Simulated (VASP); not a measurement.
# LaB2Rh3 (P6/mmm) in VASP: electric field gradients with r2SCAN

Aim: the electric field gradients of LaB2Rh3 with r2SCAN.

Program: VASP 6.6.1. These are calculated values, not measurements. Logs are shortened: lines on timing, memory, paths and dates and some standing lists are left out, and cuts for length are marked.

### 1 The cell of the first run

Symmetry: P6/mmm, No. 191, hexagonal system. Conventional cell: a = 5.476 Å, b = 5.476 Å, c = 3.156 Å, α = 90.00°, β = 90.00°, γ = 120.00°. Within 4.2 Å of La (site symmetry 6/mmm) lie 2 La at 3.16 Å and 12 Rh at 3.16 Å and 6 B at 3.16 Å. Within 3.0 Å of B (site symmetry -6m2) lie 6 Rh at 2.23 Å. Rh (site symmetry mmm) has 4 B at 2.23 Å and 4 Rh at 2.74 Å within 3.0 Å.

### 2 Electric field gradients, r2SCAN

POSCAR reads:

```
LaB2Rh3
1.0
    5.4761984907      0.0000000000      0.0000000000
   -2.7380992454      4.7425270091      0.0000000000
    0.0000000000      0.0000000000      3.1561248700
La B Rh
1 2 3
Direct
    0.0000000000      0.0000000000      0.0000000000
    0.3333333333      0.6666666667      0.0000000000
    0.6666666667      0.3333333333      0.0000000000
    0.5000000000      0.0000000000      0.5000000000
    0.5000000000      0.5000000000      0.5000000000
    0.0000000000      0.5000000000      0.5000000000
```

INCAR.step1 reads:

```
SYSTEM = LaB2Rh3
PREC     = Accurate       ! precision mode
ENCUT    = 520            ! plane-wave cutoff, eV
ISMEAR   = -1             ! smearing method
SIGMA    = 0.03           ! smearing width, eV
LREAL    = .False.        ! projectors in reciprocal space
LASPH    = .True.         ! aspherical terms in the spheres
NELM     = 100            ! most SCF steps
NBANDS   = 40             ! bands
GGA      = PE             ! functional
ALGO     = Normal         ! electronic algorithm
EDIFF    = 1E-4           ! SCF threshold, eV
LWAVE    = .True.         ! write WAVECAR
LCHARG   = .False.        ! write CHGCAR
```

INCAR.step2 reads:

```
SYSTEM = LaB2Rh3
PREC     = Accurate       ! precision mode
ENCUT    = 520            ! plane-wave cutoff, eV
EDIFF    = 1E-8           ! SCF threshold, eV
ISMEAR   = -1             ! smearing method
SIGMA    = 0.03           ! smearing width, eV
LREAL    = .False.        ! projectors in reciprocal space
LASPH    = .True.         ! aspherical terms in the spheres
NELM     = 100            ! most SCF steps
ALGO     = Normal         ! electronic algorithm
ISIF     = 2              ! what is computed and relaxed
LWAVE    = .False.        ! write WAVECAR
LCHARG   = .False.        ! write CHGCAR
METAGGA  = R2SCAN         ! meta-GGA
LMIXTAU  = .True.       
LEFG     = .True.       
NBANDS   = 40             ! bands
ISTART   = 1
```

KPOINTS reads:

```
regular mesh
0
Gamma
  7 7 10
  0 0 0
```

Potentials or basis: VASP PAW PBE potentials, release 64 (La, B, Rh_pv).

Started as:

```console
cat potpaw_PBE.64/La/POTCAR potpaw_PBE.64/B/POTCAR potpaw_PBE.64/Rh_pv/POTCAR > POTCAR
cp INCAR.step1 INCAR
mpirun -np 1 vasp_std > vasp.out
cp INCAR.step2 INCAR
mpirun -np 1 vasp_std > vasp.out
```

OUTCAR:

```text
SYSTEM = LaB2Rh3
   PREC = Accurate
   ENCUT = 520
   EDIFF = 1E-8
   ISMEAR = -1
   LREAL = .False.
   LASPH = .True.
   NELM = 100
   ISIF = 2
   METAGGA = R2SCAN
   ISTART = 1

 ion  position               nearest neighbor table
   1  0.000  0.000  0.000-   5 3.16   5 3.16   5 3.16   5 3.16   4 3.16   4 3.16   4 3.16   4 3.16
                             6 3.16   6 3.16   6 3.16   6 3.16
   2  0.333  0.667  0.000-   6 2.23   6 2.23   4 2.23   4 2.23   5 2.23   5 2.23
   3  0.667  0.333  0.000-   6 2.23   6 2.23   4 2.23   4 2.23   5 2.23   5 2.23
   4  0.500  0.000  0.500-   2 2.23   3 2.23   2 2.23   3 2.23   6 2.74   6 2.74   5 2.74   5 2.74
                             1 3.16   1 3.16   1 3.16   1 3.16
   5  0.500  0.500  0.500-   2 2.23   3 2.23   2 2.23   3 2.23   6 2.74   6 2.74   4 2.74   4 2.74
                             1 3.16   1 3.16   1 3.16   1 3.16
   6  0.000  0.500  0.500-   2 2.23   3 2.23   2 2.23   3 2.23   4 2.74   4 2.74   5 2.74   5 2.74
                             1 3.16   1 3.16   1 3.16   1 3.16

  LATTYP: Found a hexagonal cell.
 ALAT       =     5.4761984907
 C/A-ratio  =     0.5763350023

  Lattice vectors:

 A1 = (   5.4761984907,   0.0000000000,   0.0000000000)
 A2 = (  -2.7380992454,   4.7425270091,   0.0000000000)
 A3 = (   0.0000000000,   0.0000000000,   3.1561248700)

Analysis of symmetry for initial positions (statically):
=====================================================================
 Subroutine PRICEL returns:
 Original cell was already a primitive cell.

 Routine SETGRP: Setting up the symmetry group for a
 hexagonal supercell.

 Subroutine GETGRP returns: Found 24 space group operations
 (whereof 24 operations were pure point group operations)
 out of a pool of 24 trial point group operations.

The static configuration has the point symmetry D_6h.

Analysis of symmetry for dynamics (positions and initial velocities):
=====================================================================
 Subroutine PRICEL returns:
 Original cell was already a primitive cell.

 Routine SETGRP: Setting up the symmetry group for a
 hexagonal supercell.

 Subroutine GETGRP returns: Found 24 space group operations
 (whereof 24 operations were pure point group operations)
 out of a pool of 24 trial point group operations.

The dynamic configuration has the point symmetry D_6h.

 Subroutine INISYM returns: Found 24 space group operations
 (whereof 24 operations are pure point group operations),
 and found     1 'primitive' translations

----------------------------------------------------------------------------------------

                                     Primitive cell

  volume of cell :      81.9678

  direct lattice vectors                    reciprocal lattice vectors
     5.476198491  0.000000000  0.000000000     0.182608428  0.105429025  0.000000000
    -2.738099245  4.742527009  0.000000000     0.000000000  0.210858051  0.000000000
     0.000000000  0.000000000  3.156124870     0.000000000  0.000000000  0.316844245

  length of vectors
     5.476198491  5.476198491  3.156124870     0.210858051  0.210858051  0.316844245

  position of ions in fractional coordinates (direct lattice)
     0.000000000  0.000000000  0.000000000
     0.333333333  0.666666667  0.000000000
     0.666666667  0.333333333  0.000000000
     0.500000000  0.000000000  0.500000000
     0.500000000  0.500000000  0.500000000
     0.000000000  0.500000000  0.500000000

  ion indices of the primitive-cell ions
   primitive index   ion index
                 1           1
                 2           2
                 3           3
                 4           4
                 5           5
                 6           6

----------------------------------------------------------------------------------------

 KPOINTS: regular mesh

Automatic generation of k-mesh.
 Grid dimensions read from file:
 generate k-points for:    7    7   10

 Generating k-lattice:
[... 60 lines left out ...]
   ENCUT  =  520.0 eV  38.22 Ry    6.18 a.u.  10.18 10.18  5.87*2*pi/ulx,y,z
   NELM   =    100;   NELMIN=  2; NELMDL=  0     # of ELM steps
   EDIFF  = 0.1E-07   stopping-criterion for ELM
   LREAL  =      F    real-space projection
   EDIFFG = 0.1E-06   stopping-criterion for IOM
   NSW    =      0    number of steps for IOM
   IBRION =     -1    ionic relax: 0-MD 1-quasi-New 2-CG
   NFREE  =      0    steps in history (QN), initial steepest desc. (CG)
   ISIF   =      2    stress and relaxation
   ISYM   =      2    0-nonsym 1-usesym 2-fastsym
   POTIM  = 0.5000    time-step for ionic-motion
   TEBEG  =    0.0;   TEEND  =   0.0 temperature during run
   PSTRESS=    0.0 pullay stress
   NELECT =      62.0000    total number of electrons
   NUPDOWN=      -1.0000    fix difference up-down
   EMIN   =  10.00;   EMAX   =-10.00  energy-range for DOS
   EFERMI =   0.00;   METHOD = LEGACY
   ISMEAR =    -1;   SIGMA  =   0.03  broadening in eV -4-tet -1-fermi 0-gaus
   EFERMI_NEDOS =   21; number of points for ismear=-14 and -15
   IALGO  =     38    algorithm
   IMIX   =      4    mixing-type and parameters
     AMIX     =   0.40;   BMIX     =  1.00
     AMIX_MAG =   1.60;   BMIX_MAG =  1.00
  volume/ion in A,a.u.               =      13.66        92.19
  Fermi-wavevector in a.u.,A,eV,Ry     =   1.491618  2.818750 30.271940  2.224925
  Thomas-Fermi vector in A             =   2.604250
   LORBIT       =      0    0 simple, 1 ext, 2 COOP (PROOUT), +10 PAW based schemes
   METAGGA = R2SCAN    functional components
   LHFCALC =     F    Hartree Fock is set to
   AEXX    =    0.0000 exact exchange contribution
   IVDW    =     0    specifies the selected vdW correction
   LEPSILON=     F    determine dielectric tensor
   LRPA    =     F    only Hartree local field effects (RPA)
 non-spin polarized calculation
  energy-cutoff  :      520.00
  volume of cell :       81.97
 maximum number of plane-waves:      2232
 NGX is ok and might be reduce to    42
   NGX = 21   NGY = 21   NGZ = 11

 number of electron      61.9999973 magnetization

 Free energy of the ion-electron system (eV)
  ---------------------------------------------------
  ext. energy  EPLUGINS =         0.00000000
  ---------------------------------------------------
  free energy    TOTEN  =      -121.22218254 eV

  energy without entropy =     -121.21662189  energy(sigma->0) =     -121.21940221

 E-fermi :  10.8706     XC(G=0): -13.6942

 val. band max:       10.8214003117   @ k =   0.4286   0.1429   0.4000
 cond. band min:      10.8761725233   @ k =   0.2857   0.2857   0.5000
 fundamental gap:      0.0547722116
 Fermi energy:        10.8705655527

 k-point     1 :       0.0000    0.0000    0.0000
  band No.  band energies     occupation
      1     -37.6170      2.00000
      2     -37.2501      2.00000
      3     -37.2501      2.00000
      4     -37.1547      2.00000
      5     -37.0943      2.00000
      6     -37.0943      2.00000
[... 1021 lines left out ...]
     39      14.1448      0.00000
     40      14.1775      0.00000

 [... further k-points ...]

------------------------ aborting loop because EDIFF is reached ----------------------------------------

  FORCE on cell =-STRESS in cart. coord.  units (eV):
  Direction    XX          YY          ZZ          XY          YZ          ZX
  --------------------------------------------------------------------------------------
  -------------------------------------------------------------------------------------
  Total        0.0920432      0.0920432     -0.1782138     -0.0000000     -0.0000000      0.0000000
  in kB        1.7991160      1.7991160     -3.4834428     -0.0000000     -0.0000000      0.0000000
  external PRESSURE =       0.0382631 kB  Pullay stress =       0.0000000 kB

 VOLUME and BASIS-vectors are now :
 -----------------------------------------------------------------------------
  energy-cutoff  :      520.00
  volume of cell :       81.97
      direct lattice vectors                 reciprocal lattice vectors
     5.476198491  0.000000000  0.000000000     0.182608428  0.105429025  0.000000000
    -2.738099245  4.742527009  0.000000000     0.000000000  0.210858051  0.000000000
     0.000000000  0.000000000  3.156124870     0.000000000  0.000000000  0.316844245

 POSITION                                       TOTAL-FORCE (eV/Angst)
 -----------------------------------------------------------------------------------
      0.00000      0.00000      0.00000         0.000000      0.000000      0.000000
     -0.00000      3.16168      0.00000        -0.000000      0.000000      0.000000
      2.73810      1.58084      0.00000         0.000000     -0.000000     -0.000000
      2.73810      0.00000      1.57806         0.000000      0.000000      0.000000
      1.36905      2.37126      1.57806         0.000000      0.000000      0.000000
     -1.36905      2.37126      1.57806         0.000000      0.000000      0.000000
 -----------------------------------------------------------------------------------
    total drift:                               -0.000000     -0.000000     -0.000000

  FREE ENERGIE OF THE ION-ELECTRON SYSTEM (eV)
  ---------------------------------------------------
  free  energy   TOTEN  =      -121.2221825374 eV

  energy  without entropy=     -121.2166218888  energy(sigma->0) =     -121.21940221

 Electric field gradients (V/A^2)
---------------------------------------------------------------------
 ion       V_xx      V_yy      V_zz      V_xy      V_xz      V_yz
---------------------------------------------------------------------
   1    -165.735  -165.735   331.470    -0.000    -0.000    -0.000
   2       1.968     1.968    -3.935    -0.000    -0.000     0.000
   3       1.968     1.968    -3.935    -0.000     0.000    -0.000
   4      55.158   -82.664    27.505    -0.000    -0.000    -0.000
   5     -48.208    20.704    27.505    59.680    -0.000     0.000
   6     -48.208    20.703    27.505   -59.679    -0.000    -0.000
---------------------------------------------------------------------

 Electric field gradients after diagonalization (V/A^2)
 (convention: |V_zz| > |V_xx| > |V_yy|)
----------------------------------------------------------------------
 ion       V_xx      V_yy      V_zz     asymmetry (V_yy - V_xx)/ V_zz
----------------------------------------------------------------------
   1    -165.736  -165.735   331.470       0.000
   2       1.968     1.967    -3.935       0.000
   3       1.968     1.967    -3.935       0.000
   4      55.158    27.505   -82.664       0.335
   5      55.160    27.505   -82.664       0.335
   6      55.158    27.505   -82.664       0.335
----------------------------------------------------------------------

           NMR quadrupolar parameters

 Cq : quadrupolar parameter    Cq=e*Q*V_zz/h
 eta: asymmetry parameters     (V_yy - V_xx)/ V_zz
 Q  : nuclear electric quadrupole moment in mb (millibarn)
----------------------------------------------------------------------
 ion       Cq(MHz)       eta       Q (mb)
----------------------------------------------------------------------
   1       0.801       0.000       1.000
   2      -0.010       0.000       1.000
   3      -0.010       0.000       1.000
   4      -0.200       0.335       1.000
   5      -0.200       0.335       1.000
   6      -0.200       0.335       1.000
----------------------------------------------------------------------
```

It took 26 min on 1 thread of Oxide Virtual Turin-like, shared host; peak memory 0.29 GiB.

What came out:

```
Free energy                             : -121.2222 eV
Pressure                                : 0.0 GPa
Band gap on the k mesh                  : zero (bands 31 and 32 overlap by 1.10 eV)
Largest electric field gradient by atom : La +331.5; B -3.9; Rh -82.7 V/Å²
```

Electric field gradients, principal values (V/Å²):
| atom | least | middle | greatest (by size) |
| --- | --- | --- | --- |
| 1 La | -165.735 | -165.736 | 331.470 |
| 2 B | 1.967 | 1.968 | -3.935 |
| 3 B | 1.967 | 1.968 | -3.935 |
| 4 Rh | 27.505 | 55.158 | -82.664 |
| 5 Rh | 27.505 | 55.160 | -82.664 |
| 6 Rh | 27.505 | 55.158 | -82.664 |

Caveat: without QUAD_EFG the Cq values of the log hold for a quadrupole moment of 1 mb, not for the nuclei; the PAW data sets were made with another functional, which shifts forces and pressure a little; spin-orbit coupling is left out, which moves the levels of the heavy elements.
